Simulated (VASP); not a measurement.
# CSO (P1) in VASP: single point with r2SCAN

Aim: the single point of CSO with r2SCAN.

All numbers are computed with VASP 6.6.1; they aren't measurements. Logs are shortened: lines on timing, memory, paths and dates and some standing lists are left out, and cuts for length are marked.

## Step 1: The cell of the first run

The typed cell holds 3 atoms: a = 4.308 Å, b = 4.308 Å, c = 4.308 Å, α = 99.74°, β = 99.74°, γ = 99.74°.

## Step 2: Single point, r2SCAN (atom 2 (S) moved by (-0.150, +0.000) A along x and y)

POSCAR

```
CSO
1.0
    3.2939890256      1.9017854507      2.0235195782
   -3.2939890256      1.9017854507      2.0235195782
    0.0000000000     -3.8035709013      2.0235195782
C S O
1 1 1
Direct
    0.7977030000      0.7977030000      0.7977030000
    0.5182352538      0.5637727462      0.5410040000
    0.9914930000      0.9914930000      0.9914930000
```

INCAR.step1

```
SYSTEM = CSO
ALGO = Normal
EDIFF = 1E-5
ENCUT = 910
GGA = PE
GGA_COMPAT = .False.
ISMEAR = 0
LASPH = .True.
LCHARG = .False.
LREAL = .False.
LWAVE = .True.
NBANDS = 15
NELM = 120
PREC = Accurate
SIGMA = 0.05
```

INCAR.step2

```
SYSTEM = CSO
ALGO = Normal
EDIFF = 1E-6
ENCUT = 910
GGA_COMPAT = .False.
ISIF = 2
ISMEAR = 0
ISTART = 1
LASPH = .True.
LCHARG = .False.
LMIXTAU = .True.
LREAL = .False.
LWAVE = .False.
METAGGA = R2SCAN
NBANDS = 15
NELM = 120
PREC = Accurate
SIGMA = 0.05
```

KPOINTS

```
k-points
0
Gamma
  6 6 6
  0 0 0
```

Potentials or basis: VASP PAW PBE potentials, release 64 (C_h, S, O_h).

On the command line:

```sh
$ cat potpaw_PBE.64/C_h/POTCAR potpaw_PBE.64/S/POTCAR potpaw_PBE.64/O_h/POTCAR > POTCAR
$ cp INCAR.step1 INCAR
$ mpirun -np 1 vasp_std > vasp.out
$ cp INCAR.step2 INCAR
$ mpirun -np 1 vasp_std > vasp.out
```

OUTCAR:

```text
SYSTEM = CSO
   EDIFF = 1E-6
   ENCUT = 910
   ISIF = 2
   ISMEAR = 0
   ISTART = 1
   LASPH = .True.
   LREAL = .False.
   METAGGA = R2SCAN
   NELM = 120
   PREC = Accurate

 ion  position               nearest neighbor table
   1  0.798  0.798  0.798-   3 1.18   2 1.57
   2  0.518  0.564  0.541-   1 1.57
   3  0.991  0.991  0.991-   1 1.18

  LATTYP: Found a trigonal (rhomboedric) cell.
 ALAT       =     4.3083387848
 COS(alpha) =    -0.1691079086

  Lattice vectors:

 A1 = (   3.2939890256,   1.9017854507,   2.0235195782)
 A2 = (  -3.2939890256,   1.9017854507,   2.0235195782)
 A3 = (   0.0000000000,  -3.8035709013,   2.0235195782)

Analysis of symmetry for initial positions (statically):
=====================================================================
 Subroutine PRICEL returns:
 Original cell was already a primitive cell.

 Routine SETGRP: Setting up the symmetry group for a
 trigonal (rhombohedral) supercell.

 Subroutine GETGRP returns: Found  1 space group operations
 (whereof  1 operations were pure point group operations)
 out of a pool of 12 trial point group operations.

The static configuration has the point symmetry C_1 .

Analysis of symmetry for dynamics (positions and initial velocities):
=====================================================================
 Subroutine PRICEL returns:
 Original cell was already a primitive cell.

 Routine SETGRP: Setting up the symmetry group for a
 trigonal (rhombohedral) supercell.

 Subroutine GETGRP returns: Found  1 space group operations
 (whereof  1 operations were pure point group operations)
 out of a pool of 12 trial point group operations.

The dynamic configuration has the point symmetry C_1 .

 Subroutine INISYM returns: Found  1 space group operations
 (whereof  1 operations are pure point group operations),
 and found     1 'primitive' translations

----------------------------------------------------------------------------------------

                                     Primitive cell

  volume of cell :      76.0575

  direct lattice vectors                    reciprocal lattice vectors
     3.293989026  1.901785451  2.023519578     0.151791641  0.087636945  0.164729483
    -3.293989026  1.901785451  2.023519578    -0.151791641  0.087636945  0.164729483
     0.000000000 -3.803570901  2.023519578     0.000000000 -0.175273890  0.164729483

  length of vectors
     4.308338785  4.308338785  4.308338785     0.240534278  0.240534278  0.240534278

  position of ions in fractional coordinates (direct lattice)
     0.797703000  0.797703000  0.797703000
     0.518235254  0.563772746  0.541004000
     0.991493000  0.991493000  0.991493000

  ion indices of the primitive-cell ions
   primitive index   ion index
                 1           1
                 2           2
                 3           3

----------------------------------------------------------------------------------------

 KPOINTS: k-points

Automatic generation of k-mesh.
 Grid dimensions read from file:
 generate k-points for:    6    6    6

 Generating k-lattice:

  Cartesian coordinates                     Fractional coordinates (reciprocal lattice)
     0.025298607  0.014606157  0.027454914     0.166666667  0.000000000 -0.000000000
    -0.025298607  0.014606157  0.027454914     0.000000000  0.166666667 -0.000000000
     0.000000000 -0.029212315  0.027454914    -0.000000000 -0.000000000  0.166666667

  Length of vectors
     0.040089046  0.040089046  0.040089046

  Shift w.r.t. Gamma in fractional coordinates (k-lattice)
     0.000000000  0.000000000  0.000000000

 Subroutine IBZKPT returns following result:
 ===========================================

 Found    112 irreducible k-points:

 Following reciprocal coordinates:
            Coordinates               Weight
  0.000000  0.000000  0.000000      1.000000
  0.166667 -0.000000  0.000000      2.000000
 -0.000000  0.166667  0.000000      2.000000
  0.000000  0.000000  0.166667      2.000000
  0.333333  0.000000 -0.000000      2.000000
  0.000000  0.333333 -0.000000      2.000000
[... 16 lines left out ...]
 -0.166667  0.500000  0.000000      2.000000
  0.166667 -0.000000  0.500000      2.000000
 [... further k-points ...]
   k-points           NKPTS =    112   k-points in BZ     NKDIM =    112   number of bands    NBANDS=     15
   number of dos      NEDOS =    301   number of ions     NIONS =      3
   total plane-waves  NPLWV =  74088
   dimension x,y,z NGX =    42 NGY =   42 NGZ =   42
   dimension x,y,z NGXF=    84 NGYF=   84 NGZF=   84
   ions per type =               1   1   1
   NGX,Y,Z   is equivalent  to a cutoff of  16.21, 16.21, 16.21 a.u.
   NGXF,Y,Z  is equivalent  to a cutoff of  32.41, 32.41, 32.41 a.u.
 SYSTEM =  CSO
   PREC   = accura    normal or accurate (medium, high low for compatibility)
   ISTART =      1    job   : 0-new  1-cont  2-samecut
   ICHARG =      0    charge: 1-file 2-atom 10-const
   ISPIN  =      1    spin polarized calculation?
   LNONCOLLINEAR =      F non collinear calculations
   LSORBIT =      F    spin-orbit coupling
   LASPH  =      T    aspherical Exc in radial PAW
   ENCUT  =  910.0 eV  66.88 Ry    8.18 a.u.  10.60 10.60 10.60*2*pi/ulx,y,z
   NELM   =    120;   NELMIN=  2; NELMDL=  0     # of ELM steps
   EDIFF  = 0.1E-05   stopping-criterion for ELM
   LREAL  =      F    real-space projection
   EDIFFG = 0.1E-04   stopping-criterion for IOM
   NSW    =      0    number of steps for IOM
   IBRION =     -1    ionic relax: 0-MD 1-quasi-New 2-CG
   NFREE  =      0    steps in history (QN), initial steepest desc. (CG)
   ISIF   =      2    stress and relaxation
   ISYM   =      2    0-nonsym 1-usesym 2-fastsym
   POTIM  = 0.5000    time-step for ionic-motion
   TEBEG  =    0.0;   TEEND  =   0.0 temperature during run
   PSTRESS=    0.0 pullay stress
   NELECT =      16.0000    total number of electrons
   NUPDOWN=      -1.0000    fix difference up-down
   EMIN   =  10.00;   EMAX   =-10.00  energy-range for DOS
   EFERMI =   0.00;   METHOD = LEGACY
   ISMEAR =     0;   SIGMA  =   0.05  broadening in eV -4-tet -1-fermi 0-gaus
   EFERMI_NEDOS =   21; number of points for ismear=-14 and -15
   IALGO  =     38    algorithm
   IMIX   =      4    mixing-type and parameters
     AMIX     =   0.40;   BMIX     =  1.00
     AMIX_MAG =   1.60;   BMIX_MAG =  1.00
  volume/ion in A,a.u.               =      25.35       171.09
  Fermi-wavevector in a.u.,A,eV,Ry     =   0.973645  1.839923 12.898118  0.947985
  Thomas-Fermi vector in A             =   2.104041
   LORBIT       =      0    0 simple, 1 ext, 2 COOP (PROOUT), +10 PAW based schemes
   METAGGA = R2SCAN    functional components
   LHFCALC =     F    Hartree Fock is set to
   AEXX    =    0.0000 exact exchange contribution
   IVDW    =     0    specifies the selected vdW correction
   LEPSILON=     F    determine dielectric tensor
   LRPA    =     F    only Hartree local field effects (RPA)
 non-spin polarized calculation
 Gauss-broadening in eV      SIGMA  =   0.05
  energy-cutoff  :      910.00
  volume of cell :       76.06
 maximum number of plane-waves:      4761
   NGX = 21   NGY = 21   NGZ = 21

 number of electron      15.9999998 magnetization

 Free energy of the ion-electron system (eV)
  ---------------------------------------------------
  ext. energy  EPLUGINS =         0.00000000
  ---------------------------------------------------
  free energy    TOTEN  =       -25.62692388 eV

  energy without entropy =      -25.62692388  energy(sigma->0) =      -25.62692388

 E-fermi :  -2.4418     XC(G=0):  -7.0402

 val. band max:       -2.7591381915   @ k =   0.5000  -0.0000   0.0000
 cond. band min:       2.3670052195   @ k =   0.0000   0.0000   0.0000
 fundamental gap:      5.1261434110
 Fermi energy:        -2.4418344431

 k-point     1 :       0.0000    0.0000    0.0000
  band No.  band energies     occupation
      1     -25.0954      2.00000
      2     -16.7472      2.00000
      3      -9.6360      2.00000
      4      -7.1186      2.00000
      5      -7.0526      2.00000
      6      -6.9995      2.00000
      7      -2.9262      2.00000
      8      -2.9236      2.00000
      9       2.3670      0.00000
     10       2.6298      0.00000
     11       3.5756      0.00000
     12       6.3466      0.00000
     13       9.3861      0.00000
     14       9.9939      0.00000
     15      11.0922      0.00000

 k-point     2 :       0.1667   -0.0000    0.0000
  band No.  band energies     occupation
      1     -25.0932      2.00000
      2     -16.7453      2.00000
      3      -9.5581      2.00000
      4      -7.2490      2.00000
      5      -7.0737      2.00000
      6      -7.0506      2.00000
      7      -2.9868      2.00000
      8      -2.8838      2.00000
      9       2.5625      0.00000
     10       2.6704      0.00000
     11       3.9478      0.00000
     12       6.2798      0.00000
     13       8.8738      0.00000
     14       9.7633      0.00000
     15      10.8066      0.00000

 k-point     3 :      -0.0000    0.1667    0.0000
  band No.  band energies     occupation
      1     -25.0934      2.00000
      2     -16.7454      2.00000
      3      -9.5581      2.00000
      4      -7.2537      2.00000
      5      -7.0669      2.00000
      6      -7.0248      2.00000
      7      -3.0196      2.00000
      8      -2.8983      2.00000
      9       2.4209      0.00000
     10       2.6887      0.00000
     11       4.0494      0.00000
     12       6.3694      0.00000
     13       9.2322      0.00000
     14       9.4984      0.00000
     15      10.8547      0.00000
[... 343 lines left out ...]
 k-point    23 :      -0.1667    0.5000    0.0000
  band No.  band energies     occupation
      1     -25.0860      2.00000
      2     -16.7264      2.00000
      3      -9.3656      2.00000
      4      -7.5808      2.00000
      5      -7.2178      2.00000
      6      -7.0910      2.00000
      7      -3.2057      2.00000
      8      -2.8412      2.00000
      9       2.6661      0.00000
     10       2.9362      0.00000
     11       5.6280      0.00000
     12       6.5651      0.00000
     13       7.5654      0.00000
     14       8.4619      0.00000
     15      10.5033      0.00000

 k-point    24 :       0.1667   -0.0000    0.5000
  band No.  band energies     occupation
      1     -25.0857      2.00000
      2     -16.7258      2.00000
      3      -9.3661      2.00000
      4      -7.5967      2.00000
      5      -7.2283      2.00000
      6      -7.1065      2.00000
      7      -3.1661      2.00000
      8      -2.8074      2.00000
      9       2.6487      0.00000
     10       3.0732      0.00000
     11       5.6371      0.00000
     12       6.2991      0.00000
     13       7.6166      0.00000
     14       8.3885      0.00000
     15      10.4623      0.00000

 [... further k-points ...]
[... 5 lines left out ...]
  --------------------------------------------------------------------------------------
  -------------------------------------------------------------------------------------
  Total       -0.2363080     -0.1942567     -3.2101990      0.0278924     -0.0062269     -0.1228827
  in kB       -4.9779066     -4.0920815    -67.6238987      0.5875620     -0.1311720     -2.5885655
  external PRESSURE =     -25.5646289 kB  Pullay stress =       0.0000000 kB

 VOLUME and BASIS-vectors are now :
 -----------------------------------------------------------------------------
  energy-cutoff  :      910.00
  volume of cell :       76.06
      direct lattice vectors                 reciprocal lattice vectors
     3.293989026  1.901785451  2.023519578     0.151791641  0.087636945  0.164729483
    -3.293989026  1.901785451  2.023519578    -0.151791641  0.087636945  0.164729483
     0.000000000 -3.803570901  2.023519578     0.000000000 -0.175273890  0.164729483

 POSITION                                       TOTAL-FORCE (eV/Angst)
 -----------------------------------------------------------------------------------
      0.00000      0.00000      4.84250        -0.661009     -0.003609      1.008209
     -0.15000      0.00000      3.28420         0.358546      0.006510      0.671990
      0.00000      0.00000      6.01892         0.302463     -0.002900     -1.680199
 -----------------------------------------------------------------------------------
    total drift:                                0.000035     -0.000003     -0.001615

  FREE ENERGIE OF THE ION-ELECTRON SYSTEM (eV)
  ---------------------------------------------------
  free  energy   TOTEN  =       -25.6269238815 eV

  energy  without entropy=      -25.6269238815  energy(sigma->0) =      -25.62692388
```

Wall time 6.2 min (1 thread of Intel Xeon 6975P-C (Granite Rapids), shared host); peak memory 0.49 GiB.

Results:

* Free energy: -25.6269 eV
* Pressure: -2.6 GPa
* Largest force: 1.707 eV/Å
* Band gap on the k mesh: 5.13 eV (least direct gap 5.29 eV)

Forces in eV/Å, atoms in the order of the input:
```
C   -0.661 -0.004  1.008
S    0.359  0.007  0.672
O    0.302 -0.003 -1.680
```

Caveat: the cell differs from its parent crystal (atom 2 (S) moved by (-0.150, +0.000) A along x and y); the stress differs along the axes, from -7 to -0 GPa; the PAW data sets were made with another functional, which shifts forces and pressure a little.
